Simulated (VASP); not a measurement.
# ThIr2 (Fd-3m) in VASP: single point with r2SCAN

Aim: the single point of ThIr2 with r2SCAN.

Program: VASP 6.6.1. These are calculated values, not measurements. Logs are shortened: lines on timing, memory, paths and dates and some standing lists are left out, and cuts for length are marked.

**1. The cell of the first run**

The structure is cubic, space group Fd-3m (No. 227). Conventional cell: a = 7.572 Å, b = 7.572 Å, c = 7.572 Å, α = 90.00°, β = 90.00°, γ = 90.00°. Ir (site symmetry -3m) has 6 Ir at 2.68 Å and 6 Th at 3.14 Å within 3.5 Å. Within 4.1 Å of Th (site symmetry -43m) lie 12 Ir at 3.14 Å and 4 Th at 3.28 Å.

**2. Single point, r2SCAN**

POSCAR

```
ThIr2
1.0
    0.0000000000      3.7857800000      3.7857800000
    3.7857800000      0.0000000000      3.7857800000
    3.7857800000      3.7857800000      0.0000000000
Ir Th
4 2
Direct
    0.6250000000      0.6250000000      0.6250000000
    0.1250000000      0.6250000000      0.6250000000
    0.6250000000      0.6250000000      0.1250000000
    0.6250000000      0.1250000000      0.6250000000
    0.0000000000      0.0000000000      0.0000000000
    0.2500000000      0.2500000000      0.2500000000
```

INCAR.step1

```
PREC     = Accurate       # precision mode
ENCUT    = 800            # plane-wave cutoff, eV
ISMEAR   = -5             # smearing method
SIGMA    = 0.1            # smearing width, eV
LREAL    = F              # projectors in reciprocal space
LASPH    = T              # aspherical terms in the spheres
NELM     = 200            # most SCF steps
NBANDS   = 39             # bands
GGA      = PE             # functional
ALGO     = Normal         # electronic algorithm
EDIFF    = 1E-5           # SCF threshold, eV
LWAVE    = T              # write WAVECAR
LCHARG   = F              # write CHGCAR
GGA_COMPAT= F            
LMAXMIX  = 6              # l up to which the mixer works
```

INCAR.step2

```
PREC     = Accurate       # precision mode
ENCUT    = 800            # plane-wave cutoff, eV
EDIFF    = 1E-6           # SCF threshold, eV
ISMEAR   = -5             # smearing method
SIGMA    = 0.1            # smearing width, eV
LREAL    = F              # projectors in reciprocal space
LASPH    = T              # aspherical terms in the spheres
NELM     = 200            # most SCF steps
ALGO     = Normal         # electronic algorithm
ISIF     = 2              # what is computed and relaxed
LWAVE    = F              # write WAVECAR
LCHARG   = F              # write CHGCAR
METAGGA  = R2SCAN         # meta-GGA
LMIXTAU  = T            
NBANDS   = 39             # bands
ISTART   = 1            
GGA_COMPAT= F            
LMAXMIX  = 6              # l up to which the mixer works
```

KPOINTS

```
Automatic mesh
0
Gamma
  6 6 6
```

Potentials or basis: VASP PAW PBE potentials, release 64 (Ir, Th).

The run is started by

```console
> cat potpaw_PBE.64/Ir/POTCAR potpaw_PBE.64/Th/POTCAR > POTCAR
> cp INCAR.step1 INCAR
> mpirun -np 1 vasp_std > vasp.out
> cp INCAR.step2 INCAR
> mpirun -np 1 vasp_std > vasp.out
```

OUTCAR:

```text
PREC = Accurate
   ENCUT = 800
   EDIFF = 1E-6
   ISMEAR = -5
   LREAL = F
   LASPH = T
   NELM = 200
   ISIF = 2
   METAGGA = R2SCAN
   ISTART = 1

 ion  position               nearest neighbor table
   1  0.625  0.625  0.625-   2 2.68   3 2.68   4 2.68   3 2.68   4 2.68   2 2.68   6 3.14   5 3.14
                             6 3.14   5 3.14   6 3.14   5 3.14
   2  0.125  0.625  0.625-   1 2.68   3 2.68   4 2.68   1 2.68   3 2.68   4 2.68   5 3.14   6 3.14
                             5 3.14   6 3.14   6 3.14   5 3.14
   3  0.625  0.625  0.125-   1 2.68   1 2.68   2 2.68   4 2.68   4 2.68   2 2.68   6 3.14   5 3.14
                             6 3.14   5 3.14   6 3.14   5 3.14
   4  0.625  0.125  0.625-   1 2.68   3 2.68   1 2.68   2 2.68   3 2.68   2 2.68   6 3.14   5 3.14
                             6 3.14   5 3.14   6 3.14   5 3.14
   5  0.000  0.000  0.000-   3 3.14   4 3.14   2 3.14   3 3.14   2 3.14   4 3.14   1 3.14   1 3.14
                             1 3.14   2 3.14   3 3.14   4 3.14   6 3.28   6 3.28   6 3.28   6 3.28
   6  0.250  0.250  0.250-   2 3.14   4 3.14   2 3.14   3 3.14   3 3.14   4 3.14   1 3.14   2 3.14
                             3 3.14   1 3.14   4 3.14   1 3.14   5 3.28   5 3.28   5 3.28   5 3.28

  LATTYP: Found a face centered cubic cell.
 ALAT       =     7.5715600000

  Lattice vectors:

 A1 = (   0.0000000000,   3.7857800000,   3.7857800000)
 A2 = (   3.7857800000,   0.0000000000,   3.7857800000)
 A3 = (   3.7857800000,   3.7857800000,   0.0000000000)

Analysis of symmetry for initial positions (statically):
=====================================================================
 Subroutine PRICEL returns:
 Original cell was already a primitive cell.

 Routine SETGRP: Setting up the symmetry group for a
 face centered cubic supercell.

 Subroutine GETGRP returns: Found 48 space group operations
 (whereof 24 operations were pure point group operations)
 out of a pool of 48 trial point group operations.

The static configuration has the point symmetry T_d .
 The point group associated with its full space group is O_h .

Analysis of symmetry for dynamics (positions and initial velocities):
=====================================================================
 Subroutine PRICEL returns:
 Original cell was already a primitive cell.

 Routine SETGRP: Setting up the symmetry group for a
 face centered cubic supercell.

 Subroutine GETGRP returns: Found 48 space group operations
 (whereof 24 operations were pure point group operations)
 out of a pool of 48 trial point group operations.

The dynamic configuration has the point symmetry T_d .
 The point group associated with its full space group is O_h .

 Subroutine INISYM returns: Found 48 space group operations
 (whereof 24 operations are pure point group operations),
 and found     1 'primitive' translations

----------------------------------------------------------------------------------------

                                     Primitive cell

  volume of cell :     108.5166

  direct lattice vectors                    reciprocal lattice vectors
     0.000000000  3.785780000  3.785780000    -0.132073179  0.132073179  0.132073179
     3.785780000  0.000000000  3.785780000     0.132073179 -0.132073179  0.132073179
     3.785780000  3.785780000  0.000000000     0.132073179  0.132073179 -0.132073179

  length of vectors
     5.353901420  5.353901420  5.353901420     0.228757457  0.228757457  0.228757457

  position of ions in fractional coordinates (direct lattice)
     0.625000000  0.625000000  0.625000000
     0.125000000  0.625000000  0.625000000
     0.625000000  0.625000000  0.125000000
     0.625000000  0.125000000  0.625000000
     0.000000000  0.000000000  0.000000000
     0.250000000  0.250000000  0.250000000

  ion indices of the primitive-cell ions
   primitive index   ion index
                 1           1
                 2           2
                 3           3
                 4           4
                 5           5
                 6           6

----------------------------------------------------------------------------------------

 KPOINTS: Automatic mesh

Automatic generation of k-mesh.
 Grid dimensions read from file:
 generate k-points for:    6    6    6

 Generating k-lattice:

  Cartesian coordinates                     Fractional coordinates (reciprocal lattice)
    -0.022012197  0.022012197  0.022012197     0.166666667  0.000000000  0.000000000
     0.022012197 -0.022012197  0.022012197     0.000000000  0.166666667  0.000000000
     0.022012197  0.022012197 -0.022012197     0.000000000  0.000000000  0.166666667

  Length of vectors
     0.038126243  0.038126243  0.038126243

  Shift w.r.t. Gamma in fractional coordinates (k-lattice)
     0.000000000  0.000000000  0.000000000

 TETIRR: Found     35 inequivalent tetrahedra from     1296

 Subroutine IBZKPT returns following result:
 ===========================================

 Found     16 irreducible k-points:

 Following reciprocal coordinates:
            Coordinates               Weight
  0.000000  0.000000  0.000000      1.000000
  0.166667  0.000000  0.000000      8.000000
  0.333333  0.000000  0.000000      8.000000
  0.500000  0.000000  0.000000      4.000000
  0.166667  0.166667  0.000000      6.000000
  0.333333  0.166667  0.000000     24.000000
[... 8 lines left out ...]
 -0.333333  0.333333  0.166667     24.000000
 -0.333333  0.500000  0.166667     12.000000
   k-points           NKPTS =     16   k-points in BZ     NKDIM =     16   number of bands    NBANDS=     39
   number of dos      NEDOS =    301   number of ions     NIONS =      6
   total plane-waves  NPLWV = 125000
   dimension x,y,z NGX =    50 NGY =   50 NGZ =   50
   dimension x,y,z NGXF=   100 NGYF=  100 NGZF=  100
   ions per type =               4   2
   NGX,Y,Z   is equivalent  to a cutoff of  15.53, 15.53, 15.53 a.u.
   NGXF,Y,Z  is equivalent  to a cutoff of  31.05, 31.05, 31.05 a.u.
 SYSTEM =  unknown system
   PREC   = accura    normal or accurate (medium, high low for compatibility)
   ISTART =      1    job   : 0-new  1-cont  2-samecut
   ICHARG =      0    charge: 1-file 2-atom 10-const
   ISPIN  =      1    spin polarized calculation?
   LNONCOLLINEAR =      F non collinear calculations
   LSORBIT =      F    spin-orbit coupling
   LASPH  =      T    aspherical Exc in radial PAW
   ENCUT  =  800.0 eV  58.80 Ry    7.67 a.u.  12.35 12.35 12.35*2*pi/ulx,y,z
   NELM   =    200;   NELMIN=  2; NELMDL=  0     # of ELM steps
   EDIFF  = 0.1E-05   stopping-criterion for ELM
   LREAL  =      F    real-space projection
   EDIFFG = 0.1E-04   stopping-criterion for IOM
   NSW    =      0    number of steps for IOM
   IBRION =     -1    ionic relax: 0-MD 1-quasi-New 2-CG
   NFREE  =      0    steps in history (QN), initial steepest desc. (CG)
   ISIF   =      2    stress and relaxation
   ISYM   =      2    0-nonsym 1-usesym 2-fastsym
   POTIM  = 0.5000    time-step for ionic-motion
   TEBEG  =    0.0;   TEEND  =   0.0 temperature during run
   PSTRESS=    0.0 pullay stress
   NELECT =      60.0000    total number of electrons
   NUPDOWN=      -1.0000    fix difference up-down
   EMIN   =  10.00;   EMAX   =-10.00  energy-range for DOS
   EFERMI =   0.00;   METHOD = LEGACY
   ISMEAR =    -5;   SIGMA  =   0.10  broadening in eV -4-tet -1-fermi 0-gaus
   EFERMI_NEDOS =   21; number of points for ismear=-14 and -15
   IALGO  =     38    algorithm
   IMIX   =      4    mixing-type and parameters
     AMIX     =   0.40;   BMIX     =  1.00
     AMIX_MAG =   1.60;   BMIX_MAG =  1.00
  volume/ion in A,a.u.               =      18.09       122.05
  Fermi-wavevector in a.u.,A,eV,Ry     =   1.343672  2.539172 24.564693  1.805454
  Thomas-Fermi vector in A             =   2.471727
   LORBIT       =      0    0 simple, 1 ext, 2 COOP (PROOUT), +10 PAW based schemes
   METAGGA = R2SCAN    functional components
   LHFCALC =     F    Hartree Fock is set to
   AEXX    =    0.0000 exact exchange contribution
   IVDW    =     0    specifies the selected vdW correction
   LEPSILON=     F    determine dielectric tensor
   LRPA    =     F    only Hartree local field effects (RPA)
 non-spin polarized calculation
 Fermi weights with tetrahedron method with Bloechl corrections
  energy-cutoff  :      800.00
  volume of cell :      108.52
 maximum number of plane-waves:      5606
 NGX is ok and might be reduce to    50
   NGX = 25   NGY = 25   NGZ = 25

 number of electron      59.9999998 magnetization

 Free energy of the ion-electron system (eV)
  ---------------------------------------------------
  ext. energy  EPLUGINS =         0.00000000
  ---------------------------------------------------
  free energy    TOTEN  =      -361.57112204 eV

  energy without entropy =     -361.57112204  energy(sigma->0) =     -361.57112204

 E-fermi :   9.9012     XC(G=0): -14.0935

 val. band max:       10.2605657660   @ k =   0.0000   0.0000   0.0000
 cond. band min:       9.8041293927   @ k =   0.5000   0.0000   0.0000
 fundamental gap:     -0.4564363733
 Fermi energy:         9.9012023564

 k-point     1 :       0.0000    0.0000    0.0000
  band No.  band energies     occupation
      1     -30.6094      2.00000
      2     -30.1634      2.00000
      3      -8.9090      2.00000
      4      -8.9090      2.00000
      5      -8.9090      2.00000
      6      -7.5912      2.00000
[... 31 lines left out ...]
     38      12.0623      0.00000
     39      12.0658      0.00000

 k-point     2 :       0.1667    0.0000    0.0000
  band No.  band energies     occupation
      1     -30.5869      2.00000
      2     -30.1863      2.00000
      3      -8.9310      2.00000
      4      -8.9310      2.00000
      5      -8.8910      2.00000
      6      -7.6531      2.00000
[... 577 lines left out ...]
     38      12.4401      0.00000
     39      12.6414      0.00000

 k-point    16 :      -0.3333    0.5000    0.1667
  band No.  band energies     occupation
      1     -30.3874      2.00000
      2     -30.3874      2.00000
      3      -9.2054      2.00000
      4      -9.2054      2.00000
      5      -8.2674      2.00000
      6      -8.2674      2.00000
[... 31 lines left out ...]
     38      12.2781      0.00000
     39      12.6895      0.00000

------------------------ aborting loop because EDIFF is reached ----------------------------------------

  FORCE on cell =-STRESS in cart. coord.  units (eV):
  Direction    XX          YY          ZZ          XY          YZ          ZX
  --------------------------------------------------------------------------------------
  -------------------------------------------------------------------------------------
  Total        7.2319888      7.2319888      7.2319888      0.0000000     -0.0000000      0.0000000
  in kB      106.7756471    106.7756471    106.7756471      0.0000000     -0.0000000      0.0000000
  external PRESSURE =     106.7756471 kB  Pullay stress =       0.0000000 kB

 VOLUME and BASIS-vectors are now :
 -----------------------------------------------------------------------------
  energy-cutoff  :      800.00
  volume of cell :      108.52
      direct lattice vectors                 reciprocal lattice vectors
     0.000000000  3.785780000  3.785780000    -0.132073179  0.132073179  0.132073179
     3.785780000  0.000000000  3.785780000     0.132073179 -0.132073179  0.132073179
     3.785780000  3.785780000  0.000000000     0.132073179  0.132073179 -0.132073179

 POSITION                                       TOTAL-FORCE (eV/Angst)
 -----------------------------------------------------------------------------------
      4.73222      4.73222      4.73222         0.000000     -0.000000     -0.000000
      4.73222      2.83933      2.83933         0.000000     -0.000000     -0.000000
      2.83933      2.83933      4.73222        -0.000000     -0.000000     -0.000000
      2.83933      4.73222      2.83933        -0.000000     -0.000000     -0.000000
      0.00000      0.00000      0.00000        -0.000000      0.000000      0.000000
      1.89289      1.89289      1.89289         0.000000     -0.000000     -0.000000
 -----------------------------------------------------------------------------------
    total drift:                               -0.000000     -0.000000      0.000000

  FREE ENERGIE OF THE ION-ELECTRON SYSTEM (eV)
  ---------------------------------------------------
  free  energy   TOTEN  =      -361.5711220439 eV

  energy  without entropy=     -361.5711220439  energy(sigma->0) =     -361.57112204
```

Run time: 28 min. Hardware: 1 thread of Intel Xeon 8259CL, shared host; peak memory 0.48 GiB.

What came out:

```
Free energy            : -361.5711 eV
Pressure               : 10.7 GPa
Band gap on the k mesh : zero (bands 30 and 31 overlap by 0.76 eV)
```

Levels at points of the mesh, in eV from the Fermi level:
| k point | band 28 | band 29 | band 30 | band 31 | band 32 | band 33 |
| --- | --- | --- | --- | --- | --- | --- |
| (0.00, 0.00, 0.00) | -1.06 | 0.36 | 0.36 | 0.36 | 0.45 | 1.91 |
| (0.50, 0.00, 0.00) | -0.55 | -0.55 | -0.10 | -0.10 | 0.15 | 2.04 |
| (0.50, 0.50, 0.00) | -1.00 | -0.86 | -0.86 | 0.35 | 0.35 | 1.68 |

Caveat: the cell stands under pressure; the PAW data sets were made with another functional, which shifts forces and pressure a little; spin-orbit coupling is left out, which moves the levels of the heavy elements; tetrahedron occupations give inexact forces and stress in metals.
